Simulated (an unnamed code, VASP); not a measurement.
# BAs in two plane-wave programs, part 2 of 2

Wanted: the spread between two codes on one cell, functional and k mesh. The cell is taken from a series of VASP runs on this material, whose earlier steps may have relaxed, scaled or displaced it; both programs get it as it stands.

VASP 6.6.1 and the unnamed code.

So far: Set-up; the unnamed code: zone-centre phonons, LDA.

**3. VASP: zone-centre phonons, LDA**

Level of this step: LDA; plane waves and PAW (As, B) (VASP).

The same cell, functional (in two slightly different forms) and mesh now go to VASP, with its own data sets and cutoff.

Lines of VASP's logs that name or quote its potential files are left out.

The input, INCAR:

```
SYSTEM = BAs
PREC = Accurate
ENCUT = 450
EDIFF = 1E-08
NELM = 100
ISMEAR = 0
SIGMA = 0.03
LREAL = .FALSE.
ALGO = Normal
GGA = CA
NBANDS = 10
LORBIT = 11
LWAVE = .FALSE.
LCHARG = .FALSE.
KPAR = 2
IBRION = 8
LEPSILON = .TRUE.
ISIF = 2
```

The input, POSCAR:

```
BAs
1.0
    0.0000000000      2.3712535236      2.3712535236
    2.3712535236      0.0000000000      2.3712535236
    2.3712535236      2.3712535236      0.0000000000
As B
1 1
Direct
    0.7500000000      0.7500000000      0.7500000000
    0.0000000000      0.0000000000      0.0000000000
```

The input, KPOINTS:

```
Automatic mesh
0
Gamma
8 8 8
0 0 0
```

The projector-augmented-wave data sets are As and B (LDA family, release 64).

Run with:

```console
$ mpirun -np 2 vasp_std
```

Numbers of over 12 decimals in the logs are rounded to 6 here.

The program printed:

```text
[banner, memory and clock lines left out]
running    2 mpi-ranks, on    1 nodes
 distrk:  each k-point on    1 cores,    2 groups
 distr:  one band on    1 cores,    1 groups

 POSCAR found type information on POSCAR AsB
 POSCAR found :  2 types and       2 ions
 LDA part: xc-table for (Slater(with rela. corr.)+CA(PZ))
 , standard interpolation
 POSCAR, INCAR and KPOINTS ok, starting setup
 FFT: planning ... GRIDC
 FFT: planning ... GRID_SOFT
 FFT: planning ... GRID
 WAVECAR not read
 entering main loop
       N       E                     dE             d eps       ncg     rms          rms(c)
DAV:   1     0.873901889814E+01    0.87390E+01   -0.34583E+03   580   0.629E+02
DAV:   2    -0.131075333592E+02   -0.21847E+02   -0.21148E+02   794   0.100E+02
DAV:   3    -0.136926174351E+02   -0.58508E+00   -0.58419E+00   678   0.165E+01
DAV:   4    -0.136941514465E+02   -0.15340E-02   -0.15339E-02   724   0.988E-01
DAV:   5    -0.136941537178E+02   -0.22713E-05   -0.22713E-05   682   0.345E-02    0.518E+00
DAV:   6    -0.130227529867E+02    0.67140E+00   -0.18231E+00   620   0.590E+00    0.245E+00
DAV:   7    -0.129372288560E+02    0.85524E-01   -0.21152E-01   694   0.246E+00    0.899E-01
DAV:   8    -0.129237080886E+02    0.13521E-01   -0.25095E-02   628   0.879E-01    0.103E-01
DAV:   9    -0.129237323554E+02   -0.24267E-04   -0.72165E-04   664   0.180E-01    0.588E-02
DAV:  10    -0.129237389102E+02   -0.65547E-05   -0.85245E-05   634   0.550E-02    0.141E-02
DAV:  11    -0.129237403139E+02   -0.14038E-05   -0.16120E-06   714   0.929E-03    0.130E-02
DAV:  12    -0.129237401433E+02    0.17060E-06   -0.80331E-07   648   0.398E-03    0.291E-03
DAV:  13    -0.129237401473E+02   -0.39801E-08   -0.29786E-08   658   0.125E-03
   1 F= -.12923740E+02 E0= -.12923740E+02  d E =-.224941E-29
 Linear response reoptimize wavefunctions to high precision
DAV:   1    -0.129237401477E+02   -0.35192E-09   -0.56330E-09   642   0.348E-04
DAV:   2    -0.129237401477E+02   -0.62528E-11   -0.12749E-10   370   0.941E-05
 Linear response G [H, r] |phi>, progress :
  Direction:   1
       N       E                     dE             d eps       ncg     rms
RMM:   1    -0.496038620611E+02   -0.49604E+02   -0.76532E+01  1447   0.458E+01
RMM:   2    -0.372006842913E+02    0.12403E+02   -0.27519E+00   963   0.109E+01
RMM:   3    -0.372171126690E+02   -0.16428E-01    0.65465E-03  1002   0.872E-01
RMM:   4    -0.372197197027E+02   -0.26070E-02    0.25970E-03  1028   0.946E-02
RMM:   5    -0.372199759565E+02   -0.25625E-03    0.27345E-04  1025   0.113E-02
RMM:   6    -0.372200014570E+02   -0.25500E-04    0.23692E-05  1025   0.226E-03
RMM:   7    -0.372200039937E+02   -0.25367E-05    0.30510E-06   933   0.105E-03
RMM:   8    -0.372200043984E+02   -0.40472E-06   -0.61703E-06   875   0.906E-04
RMM:   9    -0.372200044373E+02   -0.38921E-07   -0.52388E-06   814   0.892E-04
RMM:  10    -0.372200044217E+02    0.15611E-07    0.12279E-06   753   0.891E-04
RMM:  11    -0.372200044005E+02    0.21199E-07    0.46285E-05   694   0.893E-04
 Linear response G [H, r] |phi>, progress :
  Direction:   2
       N       E                     dE             d eps       ncg     rms
RMM:   1    -0.480031118130E+02   -0.48003E+02   -0.95815E+01  1441   0.435E+01
RMM:   2    -0.383002097633E+02    0.97029E+01   -0.17283E+00   954   0.938E+00
RMM:   3    -0.383289765666E+02   -0.28767E-01    0.16128E-02  1005   0.703E-01
RMM:   4    -0.383317047878E+02   -0.27282E-02    0.26315E-03  1024   0.765E-02
RMM:   5    -0.383319584581E+02   -0.25367E-03    0.27290E-04  1031   0.949E-03
RMM:   6    -0.383319837677E+02   -0.25310E-04    0.22795E-05  1029   0.212E-03
RMM:   7    -0.383319863032E+02   -0.25355E-05   -0.21617E-06   930   0.112E-03
RMM:   8    -0.383319866098E+02   -0.30662E-06   -0.42075E-06   871   0.101E-03
RMM:   9    -0.383319867101E+02   -0.10028E-06    0.25665E-06   824   0.994E-04
RMM:  10    -0.383319867142E+02   -0.40889E-08   -0.18911E-05   770   0.992E-04
RMM:  11    -0.383319867234E+02   -0.92447E-08   -0.47710E-05   689   0.992E-04
 Linear response G [H, r] |phi>, progress :
  Direction:   3
       N       E                     dE             d eps       ncg     rms
RMM:   1    -0.252404287087E+02   -0.25240E+02    0.11948E+02  1367   0.426E+01
RMM:   2    -0.224005119390E+02    0.28399E+01   -0.25213E+00   947   0.963E+00
RMM:   3    -0.223856543628E+02    0.14858E-01   -0.34826E-02   993   0.888E-01
RMM:   4    -0.223851635845E+02    0.49078E-03   -0.34868E-04  1026   0.967E-02
RMM:   5    -0.223851574472E+02    0.61373E-05   -0.16017E-05  1021   0.125E-02
RMM:   6    -0.223851571239E+02    0.32331E-06   -0.66583E-06   991   0.228E-03
RMM:   7    -0.223851570898E+02    0.34118E-07   -0.66782E-06   905   0.101E-03
RMM:   8    -0.223851570878E+02    0.19623E-08   -0.81403E-06   817   0.850E-04
RMM:   9    -0.223851570036E+02    0.84168E-07   -0.84175E-06   755   0.838E-04
RMM:  10    -0.223851570500E+02   -0.46395E-07   -0.77457E-05   684   0.835E-04
RMM:  11    -0.223851570808E+02   -0.30791E-07   -0.49885E-05   632   0.837E-04
 Linear response to external field (no local field effect), progress :
  Direction:   1
       N       E                     dE             d eps       ncg     rms          rms(c)
RMM:   1    -0.852617719083E+00   -0.85262E+00   -0.39842E+00  1306   0.333E+00
[...]
Linear response to external field, progress :
  Direction:   1
       N       E                     dE             d eps       ncg     rms          rms(c)
RMM:   1    -0.683098304746E+00   -0.68310E+00   -0.31559E+00  4242   0.298E+00
RMM:   2    -0.698807210470E+00   -0.15709E-01   -0.74022E-03  3108   0.401E-01    0.126E+00
RMM:   3    -0.683451134079E+00    0.15356E-01   -0.62951E-03  3191   0.456E-01    0.723E-01
RMM:   4    -0.705085763369E+00   -0.21635E-01   -0.82412E-03  3137   0.539E-01    0.729E-02
RMM:   5    -0.708348909698E+00   -0.32631E-02   -0.13569E-04  3238   0.729E-02    0.866E-03
RMM:   6    -0.708464458086E+00   -0.11555E-03   -0.13294E-06  3300   0.666E-03    0.457E-03
RMM:   7    -0.708526152864E+00   -0.61695E-04   -0.42010E-07  3304   0.294E-03    0.287E-04
RMM:   8    -0.708535142980E+00   -0.89901E-05   -0.24169E-07  3282   0.262E-04    0.108E-04
RMM:   9    -0.708531472544E+00    0.36704E-05   -0.24081E-07  2996   0.139E-04    0.234E-05
RMM:  10    -0.708531894146E+00   -0.42160E-06   -0.21695E-07  1881   0.652E-05    0.396E-06
 change of polarisation eV/A/(eV/A) component  1 :     1.334     0.420     0.229
 dielectric tensor                  component  1 :    10.050     2.851     1.554
 Linear response to external field, progress :
  Direction:   2
       N       E                     dE             d eps       ncg     rms          rms(c)
RMM:   1    -0.682736372159E+00   -0.68274E+00   -0.31522E+00  4242   0.298E+00
RMM:   2    -0.698803182143E+00   -0.16067E-01   -0.75927E-03  3110   0.403E-01    0.126E+00
RMM:   3    -0.683448608049E+00    0.15355E-01   -0.63077E-03  3190   0.456E-01    0.723E-01
RMM:   4    -0.705081889662E+00   -0.21633E-01   -0.82428E-03  3135   0.539E-01    0.729E-02
RMM:   5    -0.708348507422E+00   -0.32666E-02   -0.13379E-04  3241   0.729E-02    0.868E-03
RMM:   6    -0.708463753991E+00   -0.11525E-03   -0.66157E-07  3301   0.666E-03    0.456E-03
RMM:   7    -0.708524966038E+00   -0.61212E-04    0.30676E-08  3298   0.294E-03    0.287E-04
RMM:   8    -0.708534661353E+00   -0.96953E-05    0.11093E-07  3260   0.263E-04    0.108E-04
RMM:   9    -0.708531244885E+00    0.34165E-05    0.11907E-07  2999   0.141E-04    0.236E-05
RMM:  10    -0.708531882282E+00   -0.63740E-06    0.15779E-07  1876   0.674E-05    0.473E-06
 change of polarisation eV/A/(eV/A) component  2 :     0.407     1.334     0.200
 dielectric tensor                  component  2 :     2.764    10.050     1.359
 Linear response to external field, progress :
  Direction:   3
       N       E                     dE             d eps       ncg     rms          rms(c)
RMM:   1    -0.683095229484E+00   -0.68310E+00   -0.31558E+00  4244   0.298E+00
RMM:   2    -0.698808321332E+00   -0.15713E-01   -0.73462E-03  3108   0.401E-01    0.126E+00
RMM:   3    -0.683451659364E+00    0.15357E-01   -0.62864E-03  3191   0.456E-01    0.723E-01
RMM:   4    -0.705085913929E+00   -0.21634E-01   -0.82363E-03  3137   0.539E-01    0.729E-02
RMM:   5    -0.708346816710E+00   -0.32609E-02   -0.13588E-04  3239   0.729E-02    0.866E-03
RMM:   6    -0.708465347211E+00   -0.11853E-03   -0.13185E-06  3301   0.666E-03    0.457E-03
RMM:   7    -0.708528168509E+00   -0.62821E-04   -0.41602E-07  3302   0.294E-03    0.287E-04
RMM:   8    -0.708536070259E+00   -0.79018E-05   -0.24065E-07  3262   0.262E-04    0.108E-04
RMM:   9    -0.708533518200E+00    0.25521E-05   -0.23519E-07  2988   0.139E-04    0.236E-05
RMM:  10    -0.708531149058E+00    0.23691E-05   -0.19895E-07  1871   0.651E-05    0.432E-06
 change of polarisation eV/A/(eV/A) component  3 :     0.315     0.334     1.334
 dielectric tensor                  component  3 :     2.137     2.268    10.050
 Linear response DOF=           2
 Linear response progress:
  Degree of freedom:   1/  2
       N       E                     dE             d eps       ncg     rms          rms(c)
RMM:   1    -0.402174355058E-01   -0.40217E-01    0.28078E-02  4482   0.114E+00
RMM:   2    -0.378762218578E-01    0.23412E-02   -0.18087E-03  3032   0.213E-01    0.974E-02
RMM:   3    -0.376925391656E-01    0.18368E-03   -0.21437E-04  3216   0.266E-02    0.570E-02
RMM:   4    -0.377205402208E-01   -0.28001E-04   -0.21391E-04  3167   0.299E-02    0.316E-03
RMM:   5    -0.376988490707E-01    0.21691E-04   -0.28449E-05  3319   0.255E-03    0.839E-04
RMM:   6    -0.376940969794E-01    0.47521E-05   -0.14530E-05  3296   0.492E-04    0.135E-04
RMM:   7    -0.376935176280E-01    0.57935E-06   -0.14406E-05  3390   0.125E-04    0.454E-05
RMM:   8    -0.376935299016E-01   -0.12274E-07   -0.15350E-05  3266   0.718E-05    0.147E-05
RMM:   9    -0.376931799735E-01    0.34993E-06   -0.11682E-05  3467   0.602E-05    0.706E-07
RMM:  10    -0.376931101372E-01    0.69836E-07   -0.10761E-05  2592   0.559E-05    0.244E-07
RMM:  11    -0.376930936600E-01    0.16477E-07   -0.10690E-05  2140   0.559E-05    0.110E-07
RMM:  12    -0.376931267209E-01   -0.33061E-07   -0.10706E-05  1857   0.558E-05    0.365E-08
 first order change of Fermi-energy  -0.92916E-03
 force on displaced ion       1 direction 1 : -17.050  -0.000  -0.000
 Born effective charge ion    1 direction 1 :   0.507   0.000   0.000
 Linear response progress:
  Degree of freedom:   2/  2
       N       E                     dE             d eps       ncg     rms          rms(c)
RMM:   1    -0.439600150533E-01   -0.43960E-01   -0.55810E-04  4422   0.108E+00
RMM:   2    -0.408767362385E-01    0.30833E-02   -0.77639E-04  2984   0.213E-01    0.102E-01
RMM:   3    -0.409336403900E-01   -0.56904E-04   -0.47196E-06  3124   0.689E-02    0.533E-02
RMM:   4    -0.412241377393E-01   -0.29050E-03   -0.44355E-05  3062   0.636E-02    0.749E-03
RMM:   5    -0.412104433016E-01    0.13694E-04    0.91726E-06  3231   0.691E-03    0.726E-04
RMM:   6    -0.412089966816E-01    0.14466E-05    0.11003E-06  3245   0.566E-04    0.273E-04
RMM:   7    -0.412083815072E-01    0.61517E-06    0.58478E-07  3286   0.262E-04    0.487E-05
RMM:   8    -0.412084980956E-01   -0.11659E-06    0.27514E-07  3345   0.623E-05    0.133E-05
RMM:   9    -0.412084419475E-01    0.56148E-07    0.44258E-07  3464   0.433E-05    0.173E-06
RMM:  10    -0.412084081945E-01    0.33753E-07    0.71980E-07  3134   0.345E-05    0.407E-07
RMM:  11    -0.412083653883E-01    0.42806E-07    0.96730E-07  2364   0.336E-05    0.592E-08
 first order change of Fermi-energy   0.10958E-02
 force on displaced ion       2 direction 1 : -17.051   0.000   0.000
 Born effective charge ion    2 direction 1 :  -0.604   0.000   0.000
 Born effective charges drift removed
 Linear response finished
```

Hardware: 2 MPI ranks of Intel Xeon 6975P-C (Granite Rapids), shared host.

OUTCAR, selected parts (step 3):

```text
ion  position               nearest neighbor table
   1  0.750  0.750  0.750-   2 2.05   2 2.05   2 2.05   2 2.05
   2  0.000  0.000  0.000-   1 2.05   1 2.05   1 2.05   1 2.05

  LATTYP: Found a face centered cubic cell.
 ALAT       =     4.7425070472

 Subroutine GETGRP returns: Found 24 space group operations
 (whereof 24 operations were pure point group operations)

The static configuration has the point symmetry T_d .

 Found     29 irreducible k-points:

   k-points           NKPTS =     29   k-points in BZ     NKDIM =     29   number of bands    NBANDS=     10

   dimension x,y,z NGX =    24 NGY =   24 NGZ =   24
   dimension x,y,z NGXF=    48 NGYF=   48 NGZF=   48

   ENCUT  =  450.0 eV  33.07 Ry    5.75 a.u.   5.80  5.80  5.80*2*pi/ulx,y,z

   NELECT =       8.0000    total number of electrons

 k-points in reciprocal lattice and weights: Automatic mesh
   0.00000000  0.00000000  0.00000000       0.002
   0.12500000  0.00000000  0.00000000       0.016
   0.25000000  0.00000000  0.00000000       0.016
   0.37500000  0.00000000  0.00000000       0.016
   0.50000000  0.00000000  0.00000000       0.008
   0.12500000  0.12500000  0.00000000       0.012
   0.25000000  0.12500000  0.00000000       0.047
   0.37500000  0.12500000  0.00000000       0.047
   0.50000000  0.12500000  0.00000000       0.047
[...]
-0.37500000  0.50000000  0.12500000       0.023
  -0.25000000  0.50000000  0.25000000       0.012

 average (electrostatic) potential at core
       1 -51.7672       2 -31.6714

  Total       -0.0010054     -0.0010054     -0.0010054      0.0000000      0.0000000     -0.0000000
  in kB       -0.0604067     -0.0604067     -0.0604067      0.0000000      0.0000000     -0.0000000
  external PRESSURE =      -0.0604067 kB  Pullay stress =       0.0000000 kB

  energy-cutoff  :      450.00
  volume of cell :       26.67
      direct lattice vectors                 reciprocal lattice vectors
     0.000000000  2.371253524  2.371253524    -0.210858938  0.210858938  0.210858938
     2.371253524  0.000000000  2.371253524     0.210858938 -0.210858938  0.210858938
     2.371253524  2.371253524  0.000000000     0.210858938  0.210858938 -0.210858938

 POSITION                                       TOTAL-FORCE (eV/Angst)
 -----------------------------------------------------------------------------------
      3.55688      3.55688      3.55688         0.000000     -0.000000      0.000000
      0.00000      0.00000      0.00000        -0.000000      0.000000     -0.000000
 -----------------------------------------------------------------------------------
    total drift:                               -0.000000     -0.000000     -0.000000

 MACROSCOPIC STATIC DIELECTRIC TENSOR (including local field effects in DFT)
 ------------------------------------------------------
          10.050287     0.000000     0.000000
           0.000000    10.050287     0.000000
          -0.000000     0.000000    10.050287
 ------------------------------------------------------

 PIEZOELECTRIC TENSOR (including local field effects)  for field in x, y, z        (C/m^2)
          XX          YY          ZZ          XY          YZ          ZX
  --------------------------------------------------------------------------------
  x    -0.00000     0.00000     0.00000     0.00000    -0.10460     0.00000
  y    -0.00000    -0.00000    -0.00000     0.00000     0.00000    -0.10460
  z    -0.00000    -0.00000    -0.00000    -0.10460     0.00000     0.00000

 BORN EFFECTIVE CHARGES (including local field effects) (in |e|, cummulative output)
 ---------------------------------------------------------------------------------
 ion    1
    1     0.55268     0.00000     0.00000
    2    -0.00000     0.55268    -0.00000
    3     0.00000     0.00000     0.55268
 ion    2
    1    -0.55268     0.00000     0.00000
    2     0.00000    -0.55268     0.00000
    3     0.00000     0.00000    -0.55268

 Eigenvectors and eigenvalues of the dynamical matrix
 ----------------------------------------------------

   1 f  =   21.002181 THz   131.960598 2PiTHz  700.557363 cm-1    86.858004 meV
             X         Y         Z           dx          dy          dz
      3.556880  3.556880  3.556880    -0.293021    0.200571   -0.000000
      0.000000  0.000000  0.000000     0.771422   -0.528032    0.000000

   2 f  =   21.002181 THz   131.960598 2PiTHz  700.557363 cm-1    86.858004 meV
             X         Y         Z           dx          dy          dz
      3.556880  3.556880  3.556880     0.000000    0.000000   -0.355092
      0.000000  0.000000  0.000000     0.000000    0.000000    0.934831

   3 f  =   21.002181 THz   131.960598 2PiTHz  700.557363 cm-1    86.858004 meV
             X         Y         Z           dx          dy          dz
      3.556880  3.556880  3.556880    -0.200571   -0.293021   -0.000000
      0.000000  0.000000  0.000000     0.528032    0.771422   -0.000000

   4 f/i=    0.000339 THz     0.002130 2PiTHz    0.011309 cm-1     0.001402 meV
             X         Y         Z           dx          dy          dz
      3.556880  3.556880  3.556880     0.921610   -0.156601   -0.004543
      0.000000  0.000000  0.000000     0.350070   -0.059484   -0.001726

   5 f/i=    0.000339 THz     0.002130 2PiTHz    0.011309 cm-1     0.001402 meV
             X         Y         Z           dx          dy          dz
      3.556880  3.556880  3.556880    -0.156571   -0.921607    0.006047
      0.000000  0.000000  0.000000    -0.059473   -0.350068    0.002297

   6 f/i=    0.000339 THz     0.002130 2PiTHz    0.011309 cm-1     0.001402 meV
             X         Y         Z           dx          dy          dz
      3.556880  3.556880  3.556880     0.005492    0.005201    0.934801
      0.000000  0.000000  0.000000     0.002086    0.001976    0.355080

 MACROSCOPIC STATIC DIELECTRIC TENSOR IONIC CONTRIBUTION
 ------------------------------------------------------
           0.121566    -0.000000     0.000000
          -0.000000     0.121566    -0.000000
           0.000000    -0.000000     0.121566
 ------------------------------------------------------

 ELASTIC MODULI CONTR FROM IONIC RELAXATION (kBar)
 Direction    XX          YY          ZZ          XY          YZ          ZX
 --------------------------------------------------------------------------------
 XX          -0.0000     -0.0000     -0.0000     -0.0000      0.0000     -0.0000
 YY          -0.0000     -0.0000     -0.0000     -0.0000     -0.0000      0.0000
 ZZ          -0.0000     -0.0000     -0.0000      0.0000     -0.0000     -0.0000
 XY          -0.0000     -0.0000      0.0000   -195.6263      0.0000      0.0000
 YZ           0.0000     -0.0000     -0.0000      0.0000   -195.6263      0.0000
 ZX          -0.0000      0.0000     -0.0000      0.0000      0.0000   -195.6263
 --------------------------------------------------------------------------------

 PIEZOELECTRIC TENSOR IONIC CONTR  for field in x, y, z        (C/m^2)
          XX          YY          ZZ          XY          YZ          ZX
  --------------------------------------------------------------------------------
  x     0.00000     0.00000     0.00000     0.00000     0.14511     0.00000
  y     0.00000    -0.00000     0.00000    -0.00000    -0.00000     0.14511
  z     0.00000     0.00000     0.00000     0.14511     0.00000     0.00000
```

Energies printed during the response cycles are not total energies of the cell.

**4. Differences**

Known differences besides the potentials themselves: the two LDA forms differ slightly; the data sets hold 18 valence electrons in the unnamed code (default PAW (the set named soft_2) files) and 8 in VASP; the cutoff is 420 eV in the unnamed code and 450 eV in VASP; VASP's log shows a relativistic correction to its local exchange, the unnamed code's none. Total energies have different zeros and are not compared.

Both answers:

```tsv
quantity	unnamed code	VASP	difference
ε∞ xx	9.69	10.05	-3.63 %
ε∞ yy	9.69	10.05	-3.63 %
ε∞ zz	9.69	10.05	-3.63 %
Born charge of As1 (mean of the diagonal) (e)	0.52	0.55	-0.03
Born charge of B2 (mean of the diagonal) (e)	-0.52	-0.55	+0.03
optical mode 1 to 3 (cm⁻¹)	695.6	700.6	-0.70 %
```

Modes are paired by rising frequency and degeneracy, not by their patterns, so a pair may still set unlike modes beside each other.

**5. Summary of results**

| Quantity | Value |
| --- | --- |
| r.m.s. difference of the optical zone-centre modes, each program's sorted by frequency (zone-centre phonons, LDA) | 4.9 cm⁻¹ |
| difference in ε∞ xx (zone-centre phonons, LDA) | -3.6 % |

The r.m.s. difference of the optical zone-centre modes, each program's sorted by frequency is 4.9 cm⁻¹ (zone-centre phonons, LDA). Among the rows given in per cent, the largest difference of the zone-centre phonons, LDA pair is in ε∞ xx, -3.6 %; the dielectric tensor converges slowly with the mesh, which the unnamed code refines and VASP takes as typed. Such differences can come from data sets, numerical settings and the points named under the comparisons, not from the functional's error against experiment.

[Lines on the potential files, build, host, timing and source positions are cut from VASP's logs without a mark.]

[Logs are printed without paths, hosts, clocks, repeated set-up lines and the standing remarks that a program may print on its own settings, such as how far it seeks lower states.]

[Hosts, paths, dates, database ids (printed as entryN), source tags and the programs' standing remarks are cut or masked in the printed files.]
